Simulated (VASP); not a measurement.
Write the native input for VASP 6.6.1 that does the following.

```yaml
Task: single point
Functional: PBEsol
Potentials_or_basis: VASP PAW PBE potentials, release 64 (Ti_sv, Au)
Cutoff: 520 eV
k_mesh: 10 × 10 × 10
Occupations: fermi-dirac, width 0.05 eV
Spin: collinear spin
Starting_moments: "[0.81, 0.0] μB"
Fixed_moment: 0.81 μB
Dipole_correction: no
Further_INCAR_settings: ALGO = Normal; EDIFF = 1e-07; NBANDS = 22
```

The structure of TiAu lies in POSCAR:

```
TiAu
1.0
    3.2540000000      0.0000000000      0.0000000000
    0.0000000000      3.2540000000      0.0000000000
    0.0000000000      0.0000000000      3.2540000000
Ti Au
1 1
Direct
    0.5000000000      0.5000000000      0.5000000000
    0.0000000000      0.0000000000      0.0000000000
```

One way to write it, as run:

INCAR

```
SYSTEM = TiAu
  PREC = Accurate
  ENCUT = 520
  EDIFF = 1E-7
  ISMEAR = -1
  SIGMA = 0.05
  LREAL = .False.
  LASPH = .True.
  NELM = 150
  ALGO = Normal
  ISIF = 2
  LWAVE = .False.
  LCHARG = .False.
  ISPIN = 2
  MAGMOM = 0.81 0
  LORBIT = 11
  NUPDOWN = 0.81
  LMAXMIX = 4
  GGA = PS
  NBANDS = 22
```

KPOINTS

```
Automatic mesh
0
Gamma
  10 10 10
  0 0 0
```

Potentials or basis: VASP PAW PBE potentials, release 64 (Ti_sv, Au).

Command:

```sh
$ cat potpaw_PBE.64/Ti_sv/POTCAR potpaw_PBE.64/Au/POTCAR > POTCAR
$ mpirun -np 1 vasp_std > vasp.out
```

It gave:

```yaml
Pressure: -4.2 GPa
Net_moment: 0.81 μB per cell
Site_moments: Ti +0.57; Au +0.07 μB
Valence_electrons_inside_the_program's_atomic_spheres: Ti 10.11; Au 9.79
```

Caveat: the cell stands under tension; the PAW data sets were made with another functional, which shifts forces and pressure a little; the total moment is fixed, so each spin has its own Fermi level and the state may be an excited one.

It took 41 s on 1 thread of AMD EPYC 9R45 96-Core Processor (Zen 5), with other jobs on the host, peak memory 0.17 GiB.
